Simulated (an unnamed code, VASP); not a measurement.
# CuRh2O4: VASP beside the unnamed code

Wanted: the spread between two codes on one cell, functional and k mesh. The cell is taken from a series of VASP runs on this material, whose earlier steps may have relaxed, scaled or displaced it; both programs get it as it stands.

Method: plane waves, with VASP 6.6.1 beside it; single point at PBE, DFT+U, in the unnamed code.

### Step 1. Set-up

The structure is tetragonal, space group I4_1/amd (No. 141). The conventional cell has a = 6.176 Å, b = 6.176 Å, c = 7.901 Å, α = 90.00°, β = 90.00°, γ = 90.00°. Nearest to Cu lie 4 O at 1.96 Å. Nearest to Rh lie 6 O at 2.05 Å. O has 1 Cu at 1.96 Å and 3 Rh at 2.05 Å nearest. Farther neighbours and most contacts between anions are not listed.

Structure file:

```xyz
14
Lattice="-3.0878 3.0878 3.9503 3.0878 -3.0878 3.9503 3.0878 3.0878 -3.9503" Properties=species:S:1:pos:R:3 pbc="T T T"
Cu    0.0000    0.0000    0.0000
Cu    0.0000    3.0878    1.9751
Rh    0.0000    1.5439    4.9379
Rh    1.5439    0.0000    2.9627
Rh    3.0878    1.5439    0.9876
Rh    1.5439    3.0878   -0.9876
O     0.0000    1.3543    2.8940
O     1.7335    0.0000    0.9188
O     3.0878    1.7335   -1.0563
O     4.4421    0.0000    0.9188
O     3.0878   -1.3543    3.0315
O     1.7335    3.0878    1.0563
O     3.0878    1.3543    3.0315
O     1.3543    0.0000    5.0066
```

### Step 2. VASP: single point, PBE, DFT+U

A single point gives forces, pressure and levels at one fixed geometry, so differences don't come from the geometry; what else differs is listed under the comparison.

Lines of VASP's logs that name or quote its potential files are left out.

File INCAR:

```
SYSTEM = CuRh2O4
PREC = Normal
ENCUT = 480
EDIFF = 1E-06
NELM = 150
ISMEAR = -1
SIGMA = 0.1
LREAL = .FALSE.
ALGO = Normal
GGA = PE
NBANDS = 87
ISPIN = 2
MAGMOM = 1 1 1 -1 1 -1 0 0 0 0 0 0 0 0
LDAU = .TRUE.
LDAUTYPE = 2
LDAUL = 2 2 -1
LDAUU = 6 2 0
LDAUJ = 0 0 0
LDAUPRINT = 1
LASPH = .TRUE.
LMAXMIX = 4
LORBIT = 11
LWAVE = .FALSE.
LCHARG = .FALSE.
KPAR = 4
AMIX = 0.2
BMIX = 1E-04
AMIX_MAG = 0.8
BMIX_MAG = 1E-04
```

File POSCAR:

```
CuRh2O4
1.0
   -3.0878000000      3.0878000000      3.9503000000
    3.0878000000     -3.0878000000      3.9503000000
    3.0878000000      3.0878000000     -3.9503000000
Cu Rh O
2 4 8
Direct
    0.0000000000      0.0000000000      0.0000000000
    0.7500000000      0.2500000000      0.5000000000
    0.8750000000      0.6250000000      0.2500000000
    0.3750000000      0.6250000000      0.2500000000
    0.3750000000      0.6250000000      0.7500000000
    0.3750000000      0.1250000000      0.7500000000
    0.5856000000      0.3663000000      0.2193000000
    0.1163000000      0.3970000000      0.2807000000
    0.1470000000      0.3663000000      0.7807000000
    0.1163000000      0.8356000000      0.7193000000
    0.1644000000      0.8837000000      0.2807000000
    0.6337000000      0.4144000000      0.7807000000
    0.6030000000      0.8837000000      0.7193000000
    0.6337000000      0.8530000000      0.2193000000
```

File KPOINTS:

```
Automatic mesh
0
Gamma
6 6 6
0 0 0
```

Potentials, in the order of the species: Cu, Rh_pv and O (PBE family, release 64).

On the command line:

```sh
mpirun -np 4 vasp_std
```

Numbers of over 12 decimals in the logs are rounded to 6 here.

The log of the run:

```text
[banner, memory and clock lines left out]
running    4 mpi-ranks, on    1 nodes
 distrk:  each k-point on    1 cores,    4 groups
 distr:  one band on    1 cores,    1 groups

 POSCAR found type information on POSCAR CuRhO
 POSCAR found :  3 types and      14 ions
 LDA part: xc-table for (Slater+PW92), standard interpolation
 POSCAR, INCAR and KPOINTS ok, starting setup
 FFT: planning ... GRIDC
 FFT: planning ... GRID_SOFT
 FFT: planning ... GRID
 WAVECAR not read
 entering main loop
       N       E                     dE             d eps       ncg     rms          rms(c)
DAV:   1     0.187009086170E+04    0.18701E+04   -0.64187E+04 16859   0.183E+03
DAV:   2     0.171971730730E+03   -0.16981E+04   -0.15716E+04 17077   0.567E+02
DAV:   3    -0.685492964778E+02   -0.24052E+03   -0.21742E+03 16732   0.199E+02
DAV:   4    -0.849680005085E+02   -0.16419E+02   -0.15773E+02 19456   0.569E+01
DAV:   5    -0.855611810191E+02   -0.59318E+00   -0.59061E+00 19014   0.114E+01    0.512E+01
DAV:   6    -0.759726557602E+02    0.95885E+01   -0.22539E+01 22815   0.324E+01    0.340E+01
DAV:   7    -0.756584438334E+02    0.31421E+00   -0.12217E+01 23753   0.687E+01    0.274E+01
DAV:   8    -0.755080367387E+02    0.15041E+00   -0.35335E+00 23626   0.253E+01    0.195E+01
DAV:   9    -0.768080931428E+02   -0.13001E+01   -0.38812E+00 20376   0.485E+01    0.123E+01
DAV:  10    -0.760383977228E+02    0.76970E+00   -0.24413E+00 21712   0.431E+01    0.389E+00
DAV:  11    -0.760555382908E+02   -0.17141E-01   -0.63288E-01 24896   0.149E+01    0.158E+00
DAV:  12    -0.760933989355E+02   -0.37861E-01   -0.11924E-01 23676   0.224E+00    0.927E-01
DAV:  13    -0.761243090119E+02   -0.30910E-01   -0.19874E-02 23632   0.192E+00    0.723E-01
DAV:  14    -0.761333291951E+02   -0.90202E-02   -0.50863E-03 24697   0.121E+00    0.784E-01
DAV:  15    -0.761360600795E+02   -0.27309E-02   -0.16516E-02 24553   0.453E+00    0.434E-01
DAV:  16    -0.761355705845E+02    0.48950E-03   -0.16734E-02 25696   0.191E+00    0.136E-01
DAV:  17    -0.761357555185E+02   -0.18493E-03   -0.26720E-03 22905   0.305E-01    0.988E-02
DAV:  18    -0.761357789927E+02   -0.23474E-04   -0.46251E-04 24152   0.247E-01    0.607E-02
DAV:  19    -0.761357942551E+02   -0.15262E-04   -0.13256E-04 25778   0.317E-01    0.245E-02
DAV:  20    -0.761358033339E+02   -0.90788E-05   -0.80285E-05 22771   0.697E-02    0.118E-02
DAV:  21    -0.761358078389E+02   -0.45050E-05   -0.69784E-06 19473   0.763E-02    0.131E-02
DAV:  22    -0.761358086106E+02   -0.77168E-06   -0.56022E-06 17867   0.174E-02
   1 F= -.76135809E+02 E0= -.76104280E+02  d E =-.630566E-01  mag=     1.9275
```

Parts of OUTCAR (step 2):

```text
ion  position               nearest neighbor table
   1  0.000  0.000  0.000-   8 1.96  13 1.96  11 1.96  10 1.96
   2  0.750  0.250  0.500-   9 1.96  14 1.96  12 1.96   7 1.96
   3  0.875  0.625  0.250-   7 2.05  11 2.05  10 2.05  12 2.05   8 2.05  14 2.05   4 2.94   6 2.94
                             4 2.94   6 2.94   5 3.09   5 3.09
   4  0.375  0.625  0.250-   8 2.05  14 2.05  13 2.05   9 2.05   7 2.05  11 2.05   3 2.94   5 2.94
                             5 2.94   3 2.94   6 3.09   6 3.09
   5  0.375  0.625  0.750-   9 2.05  13 2.05   8 2.05  14 2.05  10 2.05  12 2.05   4 2.94   6 2.94
                             4 2.94   6 2.94   3 3.09   3 3.09
   6  0.375  0.125  0.750-  10 2.05  12 2.05  11 2.05   7 2.05   9 2.05  13 2.05   3 2.94   5 2.94
                             5 2.94   3 2.94   4 3.09   4 3.09
   7  0.586  0.366  0.219-   2 1.96   3 2.05   4 2.05   6 2.05
   8  0.116  0.397  0.281-   1 1.96   4 2.05   5 2.05   3 2.05
   9  0.147  0.366  0.781-   2 1.96   5 2.05   4 2.05   6 2.05
  10  0.116  0.836  0.719-   1 1.96   6 2.05   5 2.05   3 2.05
  11  0.164  0.884  0.281-   1 1.96   3 2.05   4 2.05   6 2.05
  12  0.634  0.414  0.781-   2 1.96   6 2.05   5 2.05   3 2.05
  13  0.603  0.884  0.719-   1 1.96   5 2.05   4 2.05   6 2.05
  14  0.634  0.853  0.219-   2 1.96   4 2.05   5 2.05   3 2.05

  LATTYP: Found a body centered tetragonal cell.
 ALAT       =     6.1756000000
 C/A-ratio  =     1.2793250858

 Subroutine GETGRP returns: Found 16 space group operations
 (whereof  8 operations were pure point group operations)

The static configuration has the point symmetry D_2d.
 The point group associated with its full space group is D_4h.

 Found     46 irreducible k-points:

   k-points           NKPTS =     46   k-points in BZ     NKDIM =     46   number of bands    NBANDS=     87

   dimension x,y,z NGX =    32 NGY =   32 NGZ =   32
   dimension x,y,z NGXF=    64 NGYF=   64 NGZF=   64

   ENCUT  =  480.0 eV  35.28 Ry    5.94 a.u.  10.52 10.52 10.52*2*pi/ulx,y,z

   NELECT =     130.0000    total number of electrons

 k-points in reciprocal lattice and weights: Automatic mesh
   0.00000000  0.00000000  0.00000000       0.005
   0.16666667  0.00000000 -0.00000000       0.019
   0.00000000  0.16666667 -0.00000000       0.019
   0.33333333  0.00000000  0.00000000       0.019
   0.00000000  0.33333333  0.00000000       0.019
   0.50000000 -0.00000000  0.00000000       0.009
  -0.00000000  0.50000000  0.00000000       0.009
   0.16666667  0.16666667 -0.00000000       0.037
   0.33333333  0.16666667 -0.00000000       0.037
[...]
-0.33333333 -0.33333333  0.33333333       0.009
   0.50000000  0.50000000  0.50000000       0.005

atom =   1  type =  1  l = 2

 onsite density matrix

spin component  1

  0.9747  0.0000  0.0000  0.0000  0.0000
  0.0000  0.9801  0.0000  0.0000  0.0000
  0.0000  0.0000  0.9729  0.0000 -0.0000
  0.0000  0.0000  0.0000  0.9801  0.0000
  0.0000  0.0000 -0.0000  0.0000  0.9998

spin component  2

  0.9737  0.0000  0.0000  0.0000  0.0000
  0.0000  0.9778  0.0000  0.0000  0.0000
  0.0000  0.0000  0.9706  0.0000 -0.0000
  0.0000  0.0000  0.0000  0.9778  0.0000
  0.0000  0.0000 -0.0000  0.0000  0.4051

 occupancies and eigenvectors

[...]
o =  0.9285  v = -0.0894 -0.9960 -0.0000  0.0000 -0.0000  0.0000  0.0000  0.0000  0.0000  0.0000      0.0000  0.0000  0.0000  0.0000  0.0000  0.0000  0.0000  0.0000  0.0000  0.0000

 average (electrostatic) potential at core
       1 -64.1676       2 -64.1676       3 -75.8623       4 -75.8622       5 -75.8623
       6 -75.8622       7 -69.3967       8 -69.3967       9 -69.3967      10 -69.3967
      11 -69.3967      12 -69.3967      13 -69.3967      14 -69.3967

 E-fermi :   6.5196

 spin component 1
 k-point     1 :       0.0000    0.0000    0.0000
  band No.  band energies     occupation
    ...
     62       5.2027      1.00000
     63       5.6471      0.99984
     64       5.8856      0.99824
     65       5.8857      0.99824
     66       6.2270      0.94912
     67       8.9865      0.00000
     68       8.9866      0.00000
     69       9.2174      0.00000
     70       9.3372      0.00000
     71       9.4022      0.00000
    ...

 k-point     2 :       0.1667    0.0000   -0.0000
  band No.  band energies     occupation
    ...
     62       5.3002      0.99999
     63       5.6471      0.99984
     64       5.8455      0.99882
     65       5.8894      0.99817
     66       6.1939      0.96293
     67       8.8978      0.00000
     68       8.9495      0.00000
     69       9.1587      0.00000
     70       9.2672      0.00000
     71       9.3208      0.00000
    ...

 k-point     3 :       0.0000    0.1667   -0.0000
  band No.  band energies     occupation
    ...
     62       5.3003      0.99999
     63       5.6471      0.99984
     64       5.8456      0.99882
     65       5.8893      0.99817
     66       6.1939      0.96293
     67       8.8977      0.00000
     68       8.9496      0.00000
     69       9.1587      0.00000
     70       9.2672      0.00000
     71       9.3209      0.00000
    ...

 k-point     4 :       0.3333    0.0000    0.0000
  band No.  band energies     occupation
    ...
     62       5.4951      0.99996
     63       5.6043      0.99989
     64       5.7961      0.99928
     65       5.8651      0.99856
     66       6.1183      0.98223
     67       8.7305      0.00000
     68       8.8754      0.00000
     69       9.0267      0.00000
     70       9.0726      0.00000
     71       9.1793      0.00000
    ...

 k-point     5 :       0.0000    0.3333    0.0000
  band No.  band energies     occupation
    ...
     62       5.4951      0.99996
     63       5.6044      0.99989
     64       5.7962      0.99928
     65       5.8650      0.99857
     66       6.1183      0.98224
     67       8.7305      0.00000
     68       8.8755      0.00000
     69       9.0267      0.00000
     70       9.0726      0.00000
     71       9.1793      0.00000
    ...

 k-point     6 :       0.5000   -0.0000    0.0000
  band No.  band energies     occupation
    ...
     62       5.5343      0.99995
     63       5.5640      0.99993
     64       5.7946      0.99929
     65       5.8111      0.99916
     66       6.0781      0.98805
     67       8.6589      0.00000
     68       8.8489      0.00000
     69       8.9518      0.00000
     70       8.9704      0.00000
     71       9.0291      0.00000
    ...

  Total        3.8912347      3.8906941      4.3337832      0.0000000      0.0000000      0.0000000
  in kB       41.3818227     41.3760736     46.0881597      0.0000000      0.0000000      0.0000000
  external PRESSURE =      42.9486854 kB  Pullay stress =       0.0000000 kB

  energy-cutoff  :      480.00
  volume of cell :      150.66
      direct lattice vectors                 reciprocal lattice vectors
    -3.087800000  3.087800000  3.950300000     0.000000000  0.161927586  0.126572665
     3.087800000 -3.087800000  3.950300000     0.161927586  0.000000000  0.126572665
     3.087800000  3.087800000 -3.950300000     0.161927586  0.161927586  0.000000000

 POSITION                                       TOTAL-FORCE (eV/Angst)
 -----------------------------------------------------------------------------------
      0.00000      0.00000      0.00000        -0.000000      0.000000     -0.000005
     -0.00000      3.08780      1.97515        -0.000000     -0.000000      0.000005
      0.00000      1.54390      4.93788        -0.000000      0.000000     -0.000000
      1.54390      0.00000      2.96272        -0.000000     -0.000000     -0.000000
      3.08780      1.54390      0.98758        -0.000000      0.000000     -0.000000
      1.54390      3.08780     -0.98757        -0.000000      0.000000     -0.000000
      0.00000      1.35431      2.89399        -0.000000     -0.339190      0.156930
      1.73349      0.00000      0.91884         0.339210      0.000000      0.156927
      3.08780      1.73349     -1.05631        -0.000000      0.339190      0.156930
      4.44211     -0.00000      0.91884        -0.339210     -0.000000      0.156927
      3.08780     -1.35431      3.03146        -0.000000      0.339190     -0.156930
      1.73349      3.08780      1.05631         0.339210      0.000000     -0.156927
      3.08780      1.35431      3.03146        -0.000000     -0.339190     -0.156930
      1.35431     -0.00000      5.00661        -0.339210      0.000000     -0.156927
 -----------------------------------------------------------------------------------
    total drift:                                0.000000     -0.000000      0.000000

  FREE ENERGIE OF THE ION-ELECTRON SYSTEM (eV)
  ---------------------------------------------------
  free  energy   TOTEN  =       -76.1358086106 eV

  energy  without entropy=      -76.0727519957  energy(sigma->0) =      -76.10428030

 total charge
# of ion       s       p       d       tot
------------------------------------------
    1        0.338   0.366   9.191   9.895
    2        0.338   0.366   9.191   9.895
    3        0.328   6.310   7.063  13.701
    4        0.328   6.310   7.063  13.701
    5        0.328   6.310   7.063  13.701
    6        0.328   6.310   7.063  13.701
    7        1.560   3.423   0.000   4.984
    8        1.560   3.423   0.000   4.984
    9        1.560   3.423   0.000   4.984
   10        1.560   3.423   0.000   4.984
   11        1.560   3.423   0.000   4.984
   12        1.560   3.423   0.000   4.984
   13        1.560   3.423   0.000   4.984
   14        1.560   3.423   0.000   4.984
--------------------------------------------------
tot         14.471  53.357  46.636 114.463

 magnetization (x)
# of ion       s       p       d       tot
------------------------------------------
    1       -0.000   0.009   0.603   0.611
    2       -0.000   0.009   0.603   0.611
    3        0.002   0.002   0.066   0.070
    4        0.002   0.002   0.065   0.070
    5        0.002   0.002   0.066   0.070
    6        0.002   0.002   0.065   0.070
    7        0.003   0.046   0.000   0.049
    8        0.003   0.046   0.000   0.049
    9        0.003   0.046   0.000   0.049
   10        0.003   0.046   0.000   0.049
   11        0.003   0.046   0.000   0.049
   12        0.003   0.046   0.000   0.049
   13        0.003   0.046   0.000   0.049
   14        0.003   0.046   0.000   0.049
--------------------------------------------------
tot          0.029   0.398   1.468   1.894

[... 6 further parts left out ...]
```

The magnetic state follows from one typed start and may not be the lowest.

(Continued in part 2 of 2.)

[Lines on the potential files, build, host, timing and source positions are cut from VASP's logs without a mark.]

[Logs are printed without paths, hosts, clocks, repeated set-up lines and the standing remarks that a program may print on its own settings, such as how far it seeks lower states.]

[Hosts, paths, dates, database ids (printed as entryN), source tags and the programs' standing remarks are cut or masked in the printed files.]
